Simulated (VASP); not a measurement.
# NaMoO2 (R-3m) in VASP: further runs

Runs on NaMoO2. Level: r2SCAN. Tasks: single point.

All numbers are computed with VASP 6.6.1; they aren't measurements. Logs are shortened: lines on timing, memory, paths and dates and some standing lists are left out, and cuts for length are marked.

**1. The cell of the first run**

Symmetry: R-3m, No. 166, trigonal system. Conventional cell: a = 2.815 Å, b = 2.815 Å, c = 13.633 Å, α = 90.00°, β = 90.00°, γ = 120.00°. Within 2.9 Å of Na (site symmetry -3m) lie 6 O at 2.11 Å and 6 Mo at 2.79 Å and 6 Na at 2.82 Å. Within 2.5 Å of Mo (site symmetry -3m) lie 6 O at 1.87 Å. O (site symmetry 3m) has 3 Mo at 1.87 Å and 3 Na at 2.11 Å and 3 O at 2.47 Å within 2.5 Å.

**2. Single point, r2SCAN, collinear spin (7.80 Å³/atom)**

Contents of POSCAR:

```
NaMoO2
1.0
    1.4076596780      0.8127126940      4.5442439493
   -1.4076596780      0.8127126940      4.5442439493
    0.0000000000     -1.6254253880      4.5442439493
Na Mo O
1 1 2
Direct
    0.5000000000      0.5000000000      0.5000000000
    0.0000000000      0.0000000000      0.0000000000
    0.2651039500      0.2651039500      0.2651039500
    0.7348960500      0.7348960500      0.7348960500
```

Contents of INCAR.step1:

```
PREC = Accurate ; ENCUT = 520
ISMEAR = -1 ; SIGMA = 0.05
LREAL = False ; LASPH = True
NELM = 150 ; ISPIN = 2
MAGMOM = 0 1.5 0 0 ; LMAXMIX = 4
NBANDS = 28 ; GGA = PE
ALGO = Normal ; EDIFF = 1E-4
LWAVE = True ; LCHARG = False
```

Contents of INCAR.step2:

```
PREC = Accurate ; ENCUT = 520
EDIFF = 1E-6 ; ISMEAR = -1
SIGMA = 0.05 ; LREAL = False
LASPH = True ; NELM = 150
ALGO = Normal ; ISIF = 2
LWAVE = False ; LCHARG = False
ISPIN = 2 ; MAGMOM = 0 1.5 0 0
LORBIT = 11 ; LMAXMIX = 4
METAGGA = R2SCAN ; LMIXTAU = True
NBANDS = 28 ; ISTART = 1
```

Contents of KPOINTS:

```
Automatic mesh
0
Gamma
  9 9 9
```

Potentials or basis: VASP PAW PBE potentials, release 64 (Na_pv, Mo_sv, O).

Command:

```sh
> cat potpaw_PBE.64/Na_pv/POTCAR potpaw_PBE.64/Mo_sv/POTCAR potpaw_PBE.64/O/POTCAR > POTCAR
> cp INCAR.step1 INCAR
> mpirun -np 1 vasp_std > vasp.out
> cp INCAR.step2 INCAR
> mpirun -np 1 vasp_std > vasp.out
```

OUTCAR:

```text
PREC = Accurate
   ENCUT = 520
   EDIFF = 1E-6
   ISMEAR = -1
   LREAL = False
   LASPH = True
   NELM = 150
   ISIF = 2
   ISPIN = 2
   LORBIT = 11
   METAGGA = R2SCAN
   ISTART = 1

 ion  position               nearest neighbor table
   1  0.500  0.500  0.500-   3 2.11   4 2.11   3 2.11   3 2.11   4 2.11   4 2.11   2 2.79   2 2.79
                             2 2.79   2 2.79   2 2.79   2 2.79
   2  0.000  0.000  0.000-   4 1.87   3 1.87   4 1.87   4 1.87   3 1.87   3 1.87   1 2.79   1 2.79
                             1 2.79   1 2.79   1 2.79   1 2.79
   3  0.265  0.265  0.265-   2 1.87   2 1.87   2 1.87   1 2.11   1 2.11   1 2.11
   4  0.735  0.735  0.735-   2 1.87   2 1.87   2 1.87   1 2.11   1 2.11   1 2.11

  LATTYP: Found a trigonal (rhomboedric) cell.
 ALAT       =     4.8261952678
 COS(alpha) =     0.8298564234

  Lattice vectors:

 A1 = (   1.4076596780,   0.8127126940,   4.5442439493)
 A2 = (  -1.4076596780,   0.8127126940,   4.5442439493)
 A3 = (   0.0000000000,  -1.6254253880,   4.5442439493)

Analysis of symmetry for initial positions (statically):
=====================================================================
 Subroutine PRICEL returns:
 Original cell was already a primitive cell.

 Routine SETGRP: Setting up the symmetry group for a
 trigonal (rhombohedral) supercell.

 Subroutine GETGRP returns: Found 12 space group operations
 (whereof 12 operations were pure point group operations)
 out of a pool of 12 trial point group operations.

The static configuration has the point symmetry D_3d.

Analysis of symmetry for dynamics (positions and initial velocities):
=====================================================================
 Subroutine PRICEL returns:
 Original cell was already a primitive cell.

 Routine SETGRP: Setting up the symmetry group for a
 trigonal (rhombohedral) supercell.

 Subroutine GETGRP returns: Found 12 space group operations
 (whereof 12 operations were pure point group operations)
 out of a pool of 12 trial point group operations.

The dynamic configuration has the point symmetry D_3d.

Analysis of structural, dynamic, and magnetic symmetry:
=====================================================================
 Subroutine PRICEL returns:
 Original cell was already a primitive cell.

 Routine SETGRP: Setting up the symmetry group for a
 trigonal (rhombohedral) supercell.

 Subroutine GETGRP returns: Found 12 space group operations
 (whereof 12 operations were pure point group operations)
 out of a pool of 12 trial point group operations.

The overall configuration has the point symmetry D_3d.

 Subroutine INISYM returns: Found 12 space group operations
 (whereof 12 operations are pure point group operations),
 and found     1 'primitive' translations

----------------------------------------------------------------------------------------

                                     Primitive cell

  volume of cell :      31.1923

  direct lattice vectors                    reciprocal lattice vectors
     1.407659678  0.812712694  4.544243949     0.355199490  0.205074521  0.073352869
    -1.407659678  0.812712694  4.544243949    -0.355199490  0.205074521  0.073352869
     0.000000000 -1.625425388  4.544243949     0.000000000 -0.410149043  0.073352869

  length of vectors
     4.826195268  4.826195268  4.826195268     0.416656790  0.416656790  0.416656790

  position of ions in fractional coordinates (direct lattice)
     0.500000000  0.500000000  0.500000000
     0.000000000  0.000000000  0.000000000
     0.265103950  0.265103950  0.265103950
     0.734896050  0.734896050  0.734896050

  ion indices of the primitive-cell ions
   primitive index   ion index
                 1           1
                 2           2
                 3           3
                 4           4

----------------------------------------------------------------------------------------

 KPOINTS: Automatic mesh

Automatic generation of k-mesh.
 Grid dimensions read from file:
 generate k-points for:    9    9    9

 Generating k-lattice:

  Cartesian coordinates                     Fractional coordinates (reciprocal lattice)
     0.039466610  0.022786058  0.008150319     0.111111111  0.000000000  0.000000000
    -0.039466610  0.022786058  0.008150319     0.000000000  0.111111111  0.000000000
     0.000000000 -0.045572116  0.008150319     0.000000000  0.000000000  0.111111111

  Length of vectors
     0.046295199  0.046295199  0.046295199

  Shift w.r.t. Gamma in fractional coordinates (k-lattice)
     0.000000000  0.000000000  0.000000000

 Subroutine IBZKPT returns following result:
 ===========================================

 Found     85 irreducible k-points:

 Following reciprocal coordinates:
            Coordinates               Weight
  0.000000  0.000000  0.000000      1.000000
  0.111111 -0.000000  0.000000      6.000000
  0.222222 -0.000000 -0.000000      6.000000
  0.333333 -0.000000 -0.000000      6.000000
  0.444444 -0.000000 -0.000000      6.000000
  0.111111  0.111111  0.000000      6.000000
[... 16 lines left out ...]
 -0.333333  0.333333  0.000000      6.000000
  0.444444  0.444444 -0.000000      6.000000
 [... further k-points ...]
   k-points           NKPTS =     85   k-points in BZ     NKDIM =     85   number of bands    NBANDS=     28
   number of dos      NEDOS =    301   number of ions     NIONS =      4
   total plane-waves  NPLWV =  46656
   dimension x,y,z NGX =    36 NGY =   36 NGZ =   36
   dimension x,y,z NGXF=    72 NGYF=   72 NGZF=   72
   ions per type =               1   1   2
   NGX,Y,Z   is equivalent  to a cutoff of  12.40, 12.40, 12.40 a.u.
   NGXF,Y,Z  is equivalent  to a cutoff of  24.80, 24.80, 24.80 a.u.
 SYSTEM =  unknown system
   PREC   = accura    normal or accurate (medium, high low for compatibility)
   ISTART =      1    job   : 0-new  1-cont  2-samecut
   ICHARG =      0    charge: 1-file 2-atom 10-const
   ISPIN  =      2    spin polarized calculation?
   LNONCOLLINEAR =      F non collinear calculations
   LSORBIT =      F    spin-orbit coupling
   LASPH  =      T    aspherical Exc in radial PAW
   ENCUT  =  520.0 eV  38.22 Ry    6.18 a.u.   8.97  8.97  8.97*2*pi/ulx,y,z
   NELM   =    150;   NELMIN=  2; NELMDL=  0     # of ELM steps
   EDIFF  = 0.1E-05   stopping-criterion for ELM
   LREAL  =      F    real-space projection
   EDIFFG = 0.1E-04   stopping-criterion for IOM
   NSW    =      0    number of steps for IOM
   IBRION =     -1    ionic relax: 0-MD 1-quasi-New 2-CG
   NFREE  =      0    steps in history (QN), initial steepest desc. (CG)
   ISIF   =      2    stress and relaxation
   ISYM   =      2    0-nonsym 1-usesym 2-fastsym
   POTIM  = 0.5000    time-step for ionic-motion
   TEBEG  =    0.0;   TEEND  =   0.0 temperature during run
   PSTRESS=    0.0 pullay stress
   NELECT =      33.0000    total number of electrons
   NUPDOWN=      -1.0000    fix difference up-down
   EMIN   =  10.00;   EMAX   =-10.00  energy-range for DOS
   EFERMI =   0.00;   METHOD = LEGACY
   ISMEAR =    -1;   SIGMA  =   0.05  broadening in eV -4-tet -1-fermi 0-gaus
   EFERMI_NEDOS =   21; number of points for ismear=-14 and -15
   IALGO  =     38    algorithm
   IMIX   =      4    mixing-type and parameters
     AMIX     =   0.40;   BMIX     =  1.00
     AMIX_MAG =   1.60;   BMIX_MAG =  1.00
  volume/ion in A,a.u.               =       7.80        52.62
  Fermi-wavevector in a.u.,A,eV,Ry     =   1.668131  3.152311 37.860423  2.782663
  Thomas-Fermi vector in A             =   2.754032
   LORBIT       =     11    0 simple, 1 ext, 2 COOP (PROOUT), +10 PAW based schemes
   METAGGA = R2SCAN    functional components
   LHFCALC =     F    Hartree Fock is set to
   AEXX    =    0.0000 exact exchange contribution
   IVDW    =     0    specifies the selected vdW correction
   LEPSILON=     F    determine dielectric tensor
   LRPA    =     F    only Hartree local field effects (RPA)
 spin polarized calculation
  energy-cutoff  :      520.00
  volume of cell :       31.19
 maximum number of plane-waves:       851
   NGX = 17   NGY = 17   NGZ = 17

 number of electron      32.9999995 magnetization      -0.0000004

 number of electron      32.9999995 magnetization       0.0000005

 Free energy of the ion-electron system (eV)
  ---------------------------------------------------
  ext. energy  EPLUGINS =         0.00000000
  ---------------------------------------------------
  free energy    TOTEN  =       -43.52328268 eV

  energy without entropy =      -43.51417139  energy(sigma->0) =      -43.51872703

 E-fermi :  13.5033     XC(G=0): -14.4911

 val. band max:       13.4996495671   @ k =  -0.2222   0.4444   0.2222
 cond. band min:      13.5058239399   @ k =  -0.3333  -0.4444   0.2222
 fundamental gap:      0.0061743729
 Fermi energy:        13.5032583387

 spin component 1

 k-point     1 :       0.0000    0.0000    0.0000
  band No.  band energies     occupation
      1     -51.2386      1.00000
      2     -25.0962      1.00000
      3     -24.3647      1.00000
      4     -24.3647      1.00000
      5     -13.5720      1.00000
      6     -13.0226      1.00000
[... 20 lines left out ...]
     27      31.4612      0.00000
[... 691 lines left out ...]
      6     -13.3142      1.00000
[... 20 lines left out ...]
     27      32.1895      0.00000
     28      33.4787      0.00000

 [... further k-points ...]

 spin component 2

 k-point     1 :       0.0000    0.0000    0.0000
  band No.  band energies     occupation
      1     -51.2386      1.00000
      2     -25.0962      1.00000
      3     -24.3647      1.00000
      4     -24.3647      1.00000
      5     -13.5720      1.00000
      6     -13.0226      1.00000
[... 20 lines left out ...]
     27      31.4612      0.00000
[... 691 lines left out ...]
      6     -13.3142      1.00000
[... 20 lines left out ...]
     27      32.1895      0.00000
     28      33.4787      0.00000

 [... further k-points ...]
[... 5 lines left out ...]
  --------------------------------------------------------------------------------------
  -------------------------------------------------------------------------------------
  Total       28.3126978     28.3126978     28.9895552      0.0000000     -0.0000000      0.0000000
  in kB     1454.2672853   1454.2672852   1489.0337212      0.0000000     -0.0000000      0.0000000
  external PRESSURE =    1465.8560973 kB  Pullay stress =       0.0000000 kB

 VOLUME and BASIS-vectors are now :
 -----------------------------------------------------------------------------
  energy-cutoff  :      520.00
  volume of cell :       31.19
      direct lattice vectors                 reciprocal lattice vectors
     1.407659678  0.812712694  4.544243949     0.355199490  0.205074521  0.073352869
    -1.407659678  0.812712694  4.544243949    -0.355199490  0.205074521  0.073352869
     0.000000000 -1.625425388  4.544243949     0.000000000 -0.410149043  0.073352869

 POSITION                                       TOTAL-FORCE (eV/Angst)
 -----------------------------------------------------------------------------------
      0.00000      0.00000      6.81637         0.000000     -0.000000     -0.000000
      0.00000      0.00000      0.00000        -0.000000     -0.000000     -0.000000
      0.00000      0.00000      3.61409        -0.000000      0.000000     -9.033262
      0.00000      0.00000     10.01864        -0.000000      0.000000      9.033262
 -----------------------------------------------------------------------------------
    total drift:                               -0.000000     -0.000000     -0.000000

  FREE ENERGIE OF THE ION-ELECTRON SYSTEM (eV)
  ---------------------------------------------------
  free  energy   TOTEN  =       -43.5232826753 eV

  energy  without entropy=      -43.5141713889  energy(sigma->0) =      -43.51872703

 total charge

# of ion       s       p       d       tot
------------------------------------------
    1        0.107   6.078   0.000   6.185
    2        2.390   6.408   4.586  13.384
    3        1.588   3.735   0.000   5.323
    4        1.588   3.735   0.000   5.323
--------------------------------------------------
tot          5.673  19.956   4.586  30.215

 magnetization (x)

# of ion       s       p       d       tot
------------------------------------------
    1       -0.000   0.000   0.000   0.000
    2        0.000  -0.000   0.000   0.000
    3       -0.000  -0.000   0.000  -0.000
    4       -0.000  -0.000   0.000  -0.000
--------------------------------------------------
tot         -0.000  -0.000   0.000   0.000
```

Run time: 19 min. Hardware: 1 thread of Intel Xeon 8259CL, shared host; peak memory 0.34 GiB.

Results:

```
Free energy                                           : -43.5233 eV
Pressure                                              : 146.6 GPa
Largest force                                         : 9.033 eV/Å
Net moment                                            : 0.00 μB per cell
Valence electrons inside the program's atomic spheres : Na 6.18; Mo 13.38; O 5.32
```

Forces on the atoms (eV/Å):
```
Na   0.000  0.000  0.000
Mo   0.000  0.000  0.000
O    0.000  0.000 -9.033
O    0.000  0.000  9.033
```

Caveat: the cell stands under pressure; the PAW data sets were made with another functional, which shifts forces and pressure a little.

**3. Single point, r2SCAN, collinear spin (8.74 Å³/atom)**

This run uses another cell than the first one, of 8.74 Å³/atom.

Contents of POSCAR:

```
NaMoO2
1.0
    1.4623800889      0.8443055380      4.7208938173
   -1.4623800889      0.8443055380      4.7208938173
    0.0000000000     -1.6886110760      4.7208938173
Na Mo O
1 1 2
Direct
    0.5000000000      0.5000000000      0.5000000000
    0.0000000000      0.0000000000      0.0000000000
    0.2651039500      0.2651039500      0.2651039500
    0.7348960500      0.7348960500      0.7348960500
```

INCAR.step1 is that of step 2.

Edit INCAR.step2 of step 2 so:

```diff
@@ -1,3 +1,3 @@
 PREC = Accurate ; ENCUT = 520
-EDIFF = 1E-6 ; ISMEAR = -1
+EDIFF = 1E-7 ; ISMEAR = -1
 SIGMA = 0.05 ; LREAL = False
```

Contents of KPOINTS:

```
regular mesh
0
Gamma
  9 9 9
```

Potentials or basis: VASP PAW PBE potentials, release 64 (Na_pv, Mo_sv, O).

Command:

```sh
> cat potpaw_PBE.64/Na_pv/POTCAR potpaw_PBE.64/Mo_sv/POTCAR potpaw_PBE.64/O/POTCAR > POTCAR
> cp INCAR.step1 INCAR
> mpirun -np 1 vasp_std > vasp.out
> cp INCAR.step2 INCAR
> mpirun -np 1 vasp_std > vasp.out
```

Run time: 28 min. Hardware: 1 thread of Intel Xeon 8259CL, shared host; peak memory 0.4 GiB.

It converged, with:

* Free energy: -46.0987 eV
* Pressure: 77.2 GPa
* Largest force: 5.916 eV/Å
* Net moment: 0.00 μB per cell
* Valence electrons inside the program's atomic spheres: Na 6.13; Mo 12.93; O 5.23

Forces on the atoms (eV/Å):
```
Na   0.000  0.000  0.000
Mo   0.000  0.000  0.000
O    0.000  0.000 -5.916
O    0.000  0.000  5.916
```

Stress tensor (GPa, compression positive):
```
72.42  0.00  0.00
 0.00 72.42  0.00
 0.00  0.00 86.86
```

Levels at points of the mesh, in eV from the Fermi level:
Spin up:
| k point | band 13 | band 14 | band 15 | band 16 | band 17 | band 18 | band 19 | band 20 |
| --- | --- | --- | --- | --- | --- | --- | --- | --- |
| (0.00, 0.00, 0.00) | -6.25 | -5.96 | -5.96 | -1.61 | -1.61 | 0.86 | 3.10 | 4.82 |
Spin down:
| k point | band 14 | band 15 | band 16 | band 17 | band 18 | band 19 |
| --- | --- | --- | --- | --- | --- | --- |
| (0.00, 0.00, 0.00) | -5.96 | -5.96 | -1.61 | -1.61 | 0.86 | 3.10 |

Caveat: the stress differs along the axes, from 72 to 87 GPa; the PAW data sets were made with another functional, which shifts forces and pressure a little.
